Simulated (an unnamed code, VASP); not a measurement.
# Cross-check of Al32H (interstitial H in fcc Al, hop from a tetrahedral to the next octahedral site) between VASP and the unnamed code

One calculation is typed for both programs; each brings its own data sets. How far apart do they land? The unnamed-code run is a path of several images between two structures; VASP solves one of them, and the two are compared there.

Method: plane waves, with VASP 6.6.1 beside it; r2SCAN, in the unnamed code.

## (1) Starting point

The cell holds 33 atoms: 32 Al and 1 H. Its edges and angles: a = 7.988 Å, b = 7.988 Å, c = 7.988 Å, α = 90.0°, β = 90.0°, γ = 90.0°. It derives from Al (Al (Fm-3m)). Nearest the centre at fractional (0.375, 0.375, 0.375): H33 at 0.00 Å, Al29 at 1.85 Å, Al18 at 1.85 Å, Al8 at 1.85 Å, Al11 at 1.85 Å, Al22 at 3.30 Å, Al16 at 3.30 Å, Al24 at 3.30 Å.

## (2) the unnamed code: path of images, r2SCAN

The unnamed code runs on its default PAW (the set named soft_2) files.

A single point takes one fixed geometry, so differences don't come from the geometry; what else differs is listed under the comparison.

Input file input.yaml:

```yaml
crystal:
  lattice:
    - [7.98761649, 0.0, 0.0]
    - [0.0, 7.98761649, 0.0]
    - [0.0, 0.0, 7.98761649]
  atoms:
    - { symbol: Al, position: [-0.000368025, -0.000368025, -0.000368025] }
    - { symbol: Al, position: [0.000537871, 0.250689715, 0.250689715] }
    - { symbol: Al, position: [0.250689715, 0.000537871, 0.250689715] }
    - { symbol: Al, position: [0.250689715, 0.250689715, 0.000537871] }
    - { symbol: Al, position: [-0.002258241, -0.002258241, 0.500618554] }
    - { symbol: Al, position: [-0.002258241, 0.249381446, 0.752258241] }
    - { symbol: Al, position: [0.249381446, -0.002258241, 0.752258241] }
    - { symbol: Al, position: [0.24161042, 0.24161042, 0.50838958] }
    - { symbol: Al, position: [-0.002258241, 0.500618554, -0.002258241] }
    - { symbol: Al, position: [-0.002258241, 0.752258241, 0.249381446] }
    - { symbol: Al, position: [0.24161042, 0.50838958, 0.24161042] }
    - { symbol: Al, position: [0.249381446, 0.752258241, -0.002258241] }
    - { symbol: Al, position: [0.000537871, 0.499310285, 0.499310285] }
    - { symbol: Al, position: [-0.000368025, 0.750368025, 0.750368025] }
    - { symbol: Al, position: [0.250689715, 0.499310285, 0.749462129] }
    - { symbol: Al, position: [0.250689715, 0.749462129, 0.499310285] }
    - { symbol: Al, position: [0.500618554, -0.002258241, -0.002258241] }
    - { symbol: Al, position: [0.50838958, 0.24161042, 0.24161042] }
    - { symbol: Al, position: [0.752258241, -0.002258241, 0.249381446] }
    - { symbol: Al, position: [0.752258241, 0.249381446, -0.002258241] }
    - { symbol: Al, position: [0.499310285, 0.000537871, 0.499310285] }
    - { symbol: Al, position: [0.499310285, 0.250689715, 0.749462129] }
    - { symbol: Al, position: [0.750368025, -0.000368025, 0.750368025] }
    - { symbol: Al, position: [0.749462129, 0.250689715, 0.499310285] }
    - { symbol: Al, position: [0.499310285, 0.499310285, 0.000537871] }
    - { symbol: Al, position: [0.499310285, 0.749462129, 0.250689715] }
    - { symbol: Al, position: [0.749462129, 0.499310285, 0.250689715] }
    - { symbol: Al, position: [0.750368025, 0.750368025, -0.000368025] }
    - { symbol: Al, position: [0.50838958, 0.50838958, 0.50838958] }
    - { symbol: Al, position: [0.500618554, 0.752258241, 0.752258241] }
    - { symbol: Al, position: [0.752258241, 0.500618554, 0.752258241] }
    - { symbol: Al, position: [0.752258241, 0.752258241, 0.500618554] }
    - { symbol: H, position: [0.375, 0.375, 0.375] }
basis:
  ecutwfc: 500
  xc_grid: 2
hamiltonian:
  xc: r2scan
kpoints:
  mp_grid: { grid: [3, 3, 3] }
scf:
  occupations: { method: methfessel_paxton, width: 0.1 }
  max_iter: 120
output:
  forces: true
neb:
  images: 3
  f_tol: 0.04
  climbing: true
  initial_path: idpp
  max_iterations: 45
  order_check: false
  final_atoms:
    - { symbol: Al, position: [0.000294672, 0.000294672, 0.000294672] }
    - { symbol: Al, position: [-0.005165525, 0.25011204, 0.25011204] }
    - { symbol: Al, position: [0.25011204, -0.005165525, 0.25011204] }
    - { symbol: Al, position: [0.25011204, 0.25011204, -0.005165525] }
    - { symbol: Al, position: [0.000294672, 0.000294672, 0.499929408] }
    - { symbol: Al, position: [-0.00096691, 0.25011204, 0.75011204] }
    - { symbol: Al, position: [0.25011204, -0.00096691, 0.75011204] }
    - { symbol: Al, position: [0.25011204, 0.25011204, 0.505389604] }
    - { symbol: Al, position: [0.000294672, 0.499929408, 0.000294672] }
    - { symbol: Al, position: [-0.00096691, 0.75011204, 0.25011204] }
    - { symbol: Al, position: [0.25011204, 0.505389604, 0.25011204] }
    - { symbol: Al, position: [0.25011204, 0.75011204, -0.00096691] }
    - { symbol: Al, position: [0.000294672, 0.499929408, 0.499929408] }
    - { symbol: Al, position: [-0.000623395, 0.75011204, 0.75011204] }
    - { symbol: Al, position: [0.25011204, 0.50119099, 0.75011204] }
    - { symbol: Al, position: [0.25011204, 0.75011204, 0.50119099] }
    - { symbol: Al, position: [0.499929408, 0.000294672, 0.000294672] }
    - { symbol: Al, position: [0.505389604, 0.25011204, 0.25011204] }
    - { symbol: Al, position: [0.75011204, -0.00096691, 0.25011204] }
    - { symbol: Al, position: [0.75011204, 0.25011204, -0.00096691] }
    - { symbol: Al, position: [0.499929408, 0.000294672, 0.499929408] }
    - { symbol: Al, position: [0.50119099, 0.25011204, 0.75011204] }
    - { symbol: Al, position: [0.75011204, -0.000623395, 0.75011204] }
    - { symbol: Al, position: [0.75011204, 0.25011204, 0.50119099] }
    - { symbol: Al, position: [0.499929408, 0.499929408, 0.000294672] }
    - { symbol: Al, position: [0.50119099, 0.75011204, 0.25011204] }
    - { symbol: Al, position: [0.75011204, 0.50119099, 0.25011204] }
    - { symbol: Al, position: [0.75011204, 0.75011204, -0.000623395] }
    - { symbol: Al, position: [0.499929408, 0.499929408, 0.499929408] }
    - { symbol: Al, position: [0.500847474, 0.75011204, 0.75011204] }
    - { symbol: Al, position: [0.75011204, 0.500847474, 0.75011204] }
    - { symbol: Al, position: [0.75011204, 0.75011204, 0.500847474] }
    - { symbol: H, position: [0.25011204, 0.25011204, 0.25011204] }
```

Launch:

```
$ dft run input.yaml --threads 4 --pin off --max-ram 7536MiB --backend cpu --events-out ev --progress --plain --runs-dir out
```

Numbers of over 12 decimals in the logs are rounded to 6 here.

What it wrote:

```text
Warning: neb: disabling space-group detection — the band's intermediate images generally break the endpoint symmetry, so no spatial operation reduces the k-mesh or symmetrises the density, except that a semilocal band can use its path's symmetry ahead of convergence; time reversal is kept, so that k and −k are solved as one point where they differ and the mesh holds both, and exact exchange and, on two spinor compone [...]
Engine: dft, aarch64-unknown-linux-gnu
Pseudopotentials: kind: paw
Pseudopotential: Al, paw, valence charge 3, recommended cutoff 500 eV (meta_gga), Al.paw
Pseudopotential: H, paw, valence charge 1, recommended cutoff 500 eV (meta_gga), H.paw
Functional definition: r2SCAN
  parameter k0 = 0.174
  parameter k1 = 0.065
  parameter a1 = 4.9479
  exchange = r2scan_x(k0 = k0, k1 = k1, a1 = a1)
  correlation = r2scan_c
parallel-image band execution: 3 concurrent image workers
NEB image 0
Crystal: 33 atoms, lattice volume = 509.626 Å³
Basis set: ecut = 500 eV, 13037 PW (Γ), exchange–correlation on 120×120×120 points (8 copies of the dense FFT grid, shifted against one another)
Bands: 82, of which v1, the nominal top of the filled ones, is band 49 counted from 1 (48 counted from 0)
Symmetry: 1 space group operations
k-points: 14 of 27 (time reversal used)
Non-local potential: Al, projectors of the file, l = 0: 2, l = 1: 2, l = 2: 1
Non-local potential: H, projectors of the file, l = 0: 2, l = 1: 1
PAW form: soft (Blöchl's): semilocal exchange-correlation on the pseudo side does not see the compensation charge
PAW frozen core: Al, regenerated for the run's functional (the file was generated under x = pbe(κ = 0.804, μ = 0.219515), c = pbe(β = 0.066725))
PAW one-centre angular grid: Al, 302 points (default); XC on 160 Gauss nodes
PAW one-centre angular grid: H, 302 points (default); XC on 160 Gauss nodes
Initial density: superposition of atomic densities (neutral atoms: chi_scale 0, normalization atom), corrected by the library's trained network
Initial wavefunctions: pseudopotential atomic-orbital guess
Functional: x = r2scan, c = r2scan; τ floored in thin density (d = 2e-4 eV/Å³)
SCF iter   1: F=—  HF=-17308.688565 eV  |F-HF|=—  |Δ(HF+E_count)|=         —  Δρ=3.13e-3  dr2=5.78e-2  dr2_τ=1.64e-1  ethr=1.77e-3  ⟨swp⟩=6.9  Hψ=5740  notcnv=0  defer=15
preconditioner: auto → Kerker (q_TF=auto, 2.069 Å⁻¹)  [metal: Δε(μ)=0.067 eV  Ē_g=7.566 eV  σ=0.100 eV  W_gap=0.46  n_scr=80 (ndim 8)  ℏωp=16.2 eV  f_vac=0.000  D(μ)=10.97/eV (n_scr^D=80)]
SCF iter   2: F=—  HF=-17308.922671 eV  |F-HF|=—  |Δ(HF+E_count)|=   2.34e-1  S|Δr|=    0.00e0  Δρ=2.76e-3  dr2=4.38e-2  dr2_τ=1.26e-4  ethr=5.96e-5  ⟨swp⟩=2.0  Hψ=2114  notcnv=0  defer=364
SCF iter   3: F=—  HF=-17308.913340 eV  |F-HF|=—  |Δ(HF+E_count)|=   9.33e-3  S|Δr|=    0.00e0  Δρ=3.28e-4  dr2=3.46e-4  dr2_τ=5.17e-5  ethr=4.52e-5  ⟨swp⟩=1.0  Hψ=784  notcnv=0  defer=364
SCF iter   4: F=—  HF=-17308.914488 eV  |F-HF|=—  |Δ(HF+E_count)|=   1.15e-3  S|Δr|=    0.00e0  Δρ=2.17e-4  dr2=2.71e-4  dr2_τ=4.43e-6  ethr=3.56e-7  ⟨swp⟩=2.0  Hψ=1470  notcnv=0  defer=364
SCF iter   5: F=—  HF=-17308.914422 eV  |F-HF|=—  |Δ(HF+E_count)|=   6.59e-5  S|Δr|=    0.00e0  Δρ=2.02e-5  dr2=2.03e-6  dr2_τ=2.61e-8  ethr=2.80e-7  ⟨swp⟩=2.0  Hψ=1463  notcnv=0  defer=364
SCF iter   6: F=—  HF=-17308.914381 eV  |F-HF|=—  |Δ(HF+E_count)|=   4.11e-5  S|Δr|=    0.00e0  Δρ=6.22e-6  dr2=2.17e-7  dr2_τ=1.41e-9  ethr=2.09e-9  ⟨swp⟩=2.0  Hψ=1460  notcnv=0  defer=364
SCF iter   7: F=-17308.914382 eV  HF=-17308.914382 eV  |F-HF|=1.13e-8  |Δ(HF+E_count)|=   3.22e-7  S|Δr|=    0.00e0  Δρ=1.22e-6  dr2=8.61e-9  dr2_τ=4.67e-11  ethr=1.03e-10  ⟨swp⟩=4.0  Hψ=3192  notcnv=0
SCF 1 converged in 7 iterations: F = -17308.914382 eV  dr2 = 8.61e-9
  greatest PAW one-centre occupation: 0.443 electrons in one spin orbital (limit 2), on the Al atom at site 17 (counted from 0), in its partial waves of l = 0
NSCF: frozen V_eff on 14 k-points
NEB image 4
SCF iter   1: F=—  HF=-17308.609103 eV  |F-HF|=—  |Δ(HF+E_count)|=         —  Δρ=2.85e-3  dr2=4.79e-2  dr2_τ=1.59e-1  ethr=1.77e-3  ⟨swp⟩=6.7  Hψ=5679  notcnv=0  defer=24
preconditioner: auto → Resta (q_TF=auto, 2.069 Å⁻¹)  ε∞=5.6  [insulator: Δε(μ)=0.107 eV  Ē_g=7.552 eV  σ=0.100 eV  W_gap=0.78  n_scr=80 (ndim 8)  ℏωp=16.2 eV  f_vac=0.000  D(μ)=7.45/eV (n_scr^D=32)  ε∞_Penn≈5.6]
[...]
Σ components = -17308.702630   (vs F -17308.702630, Δ=0.00e0)
--- Forces (eV/Å), atoms counted from 1 ---
  atom   1  Al     0.00031801     0.00014094     0.00060405
  atom   2  Al     0.00018865     0.00082240     0.00040020
  atom   3  Al    -0.00039208    -0.00084379    -0.00055870
  atom   4  Al     0.00021820     0.00047325     0.00042438
  atom   5  Al    -0.00001744    -0.00015922    -0.00044588
  atom   6  Al     0.00047972     0.00060538     0.00000624
  atom   7  Al    -0.00015625     0.00005132     0.00008593
  atom   8  Al    -0.00009685     0.00143057    -0.00042566
  atom   9  Al    -0.00007992    -0.00055408     0.00020742
  atom  10  Al     0.00076699     0.00002766     0.00021709
  atom  11  Al     0.00073991    -0.00104700     0.00076337
  atom  12  Al    -0.00010193     0.00014256     0.00065402
  atom  13  Al     0.00045346    -0.00060643    -0.00062250
  atom  14  Al    -0.00024429    -0.00036699     0.00023712
  atom  15  Al    -0.00017208    -0.00021935    -0.00035475
  atom  16  Al    -0.00003576    -0.00036509    -0.00055046
  atom  17  Al     0.00016126    -0.00035786     0.00006768
  atom  18  Al    -0.00376197     0.00228596     0.00095378
  atom  19  Al     0.00009563    -0.00018269    -0.00006969
  atom  20  Al     0.00001982     0.00041633     0.00019933
  atom  21  Al     0.00041182    -0.00054135    -0.00020461
  atom  22  Al    -0.00039578     0.00059481    -0.00002607
  atom  23  Al     0.00004312     0.00006310    -0.00039259
  atom  24  Al     0.00000750     0.00036215    -0.00037211
  atom  25  Al     0.00000311    -0.00061210     0.00052087
  atom  26  Al    -0.00045772    -0.00023883     0.00029953
  atom  27  Al    -0.00021477    -0.00015619    -0.00009380
  atom  28  Al     0.00029590    -0.00074971     0.00032977
  atom  29  Al    -0.00067626    -0.00096627    -0.00111597
  atom  30  Al     0.00025327    -0.00059553    -0.00067005
  atom  31  Al    -0.00015150    -0.00018818     0.00011998
  atom  32  Al    -0.00058706    -0.00022281    -0.00027176
  atom  33  H      0.00220200     0.00072184    -0.00078333
  max |Σ_I F_I| component: 8.83e-4 eV/Å
--- Band table (eV; the first three rows and the last of 14) ---
  k-point 0: bands = [... 45 lower, 8.0123, 8.2646, 8.2649, 8.3301, 8.3472, 8.3473, 9.2006, 9.5458, ... 29 higher]
  k-point 1: bands = [... 45 lower, 7.6301, 7.6570, 7.6677, 8.2148, 8.3363, 8.3623, 8.3960, 8.9406, ... 29 higher]
  k-point 2: bands = [... 45 lower, 7.6301, 7.6570, 7.6678, 8.2148, 8.3363, 8.3622, 8.3960, 8.9406, ... 29 higher]
  k-point 13: bands = [... 45 lower, 8.0583, 8.0807, 8.0852, 8.1081, 8.1190, 8.8365, 9.1110, 9.3341, ... 29 higher]
this run last wrote the band of iteration 6 to <dir>; this run last wrote the band within `neb.f_tol` of iteration 4 to <dir>
--- NEB band (5 images, 6 band iterations, 102 SCF iterations) ---
  forward barrier  = 0.211752 eV
  backward barrier = 0.105704 eV
  lagrangian_above_aufbau_ev (what the smearing adds, to first order; not taken off the barriers): saddle image -0.004427 eV, end points -0.003769 and +0.002542 eV
  climbing image's point = of an order that was not read
  energies are F+E_penalty+E_count in eV, relative to image 0
  image     s (Å)  Δ vs image 0  max|band force component| (eV/Å)
      0    0.0000      0.000000                                 —
      1    0.4379      0.123025                          1.142e-2
  *   2    0.8757      0.211752                          3.764e-3
      3    1.3112      0.155382                          2.433e-3
      4    1.7466      0.106048                                 —
  climbing-image geometry (image 2):
  cell:  # Å, volume = 509.6260 Å³
    - [7.98761649, 0.0, 0.0]
    - [0.0, 7.98761649, 0.0]
    - [0.0, 0.0, 7.98761649]
  atoms:
    - { symbol: Al, position: [-0.000879292, -0.000883607, -0.000889098] }
    - { symbol: Al, position: [-0.00147486, 0.250245, 0.250249] }
    - { symbol: Al, position: [0.250269, -0.00145284, 0.250271] }
    - { symbol: Al, position: [0.250256, 0.250255, -0.00147651] }
    - { symbol: Al, position: [-0.000548168, -0.000546542, 0.501177] }
    - { symbol: Al, position: [-0.00247298, 0.249699, 0.752781] }
    - { symbol: Al, position: [0.249711, -0.00246621, 0.752786] }
    - { symbol: Al, position: [0.244958, 0.244930, 0.513950] }
    - { symbol: Al, position: [-0.000553094, 0.501186, -0.000560626] }
    - { symbol: Al, position: [-0.00247446, 0.752786, 0.249701] }
    - { symbol: Al, position: [0.244946, 0.513933, 0.244945] }
    - { symbol: Al, position: [0.249708, 0.752785, -0.00246952] }
    - { symbol: Al, position: [-0.000882555, 0.499457, 0.499459] }
    - { symbol: Al, position: [-0.00114817, 0.749956, 0.749939] }
    - { symbol: Al, position: [0.249780, 0.500741, 0.749076] }
    - { symbol: Al, position: [0.249777, 0.749079, 0.500745] }
    - { symbol: Al, position: [0.501162, -0.000536964, -0.000545895] }
    - { symbol: Al, position: [0.513984, 0.244929, 0.244949] }
    - { symbol: Al, position: [0.752790, -0.00246823, 0.249711] }
    - { symbol: Al, position: [0.752789, 0.249705, -0.00247323] }
    - { symbol: Al, position: [0.499448, -0.000872058, 0.499457] }
    - { symbol: Al, position: [0.500753, 0.249769, 0.749077] }
    - { symbol: Al, position: [0.749943, -0.00115916, 0.749954] }
    - { symbol: Al, position: [0.749079, 0.249772, 0.500752] }
    - { symbol: Al, position: [0.499451, 0.499458, -0.000883541] }
    - { symbol: Al, position: [0.500750, 0.749080, 0.249772] }
    - { symbol: Al, position: [0.749081, 0.500748, 0.249776] }
    - { symbol: Al, position: [0.749937, 0.749966, -0.00116711] }
    - { symbol: Al, position: [0.502881, 0.502888, 0.502886] }
    - { symbol: Al, position: [0.500278, 0.750345, 0.750342] }
    - { symbol: Al, position: [0.750330, 0.500300, 0.750327] }
    - { symbol: Al, position: [0.750337, 0.750338, 0.500296] }
    - { symbol: H, position: [0.312385, 0.312386, 0.312434] }
```

Run time: 9 min. Hardware: 4 threads of Arm Neoverse V1, shared host; peak memory 3.5 GiB.

In the SCF lines HF is the Harris–Foulkes energy and dr2 the Hartree energy of the density residual, in eV; the loop may stop once dr2 is under the threshold and the program's other checks hold. Hψ counts applications of the Hamiltonian.

[end of part 1 of 2]

[Lines on the potential files, build, host, timing and source positions are cut from VASP's logs without a mark.]

[Logs are printed without paths, hosts, clocks, repeated set-up lines and the standing remarks that a program may print on its own settings, such as how far it seeks lower states.]

[Hosts, paths, dates, database ids (printed as entryN), source tags and the programs' standing remarks are cut or masked in the printed files.]

[VASP runs that did not converge can be left out without a line of their own.]
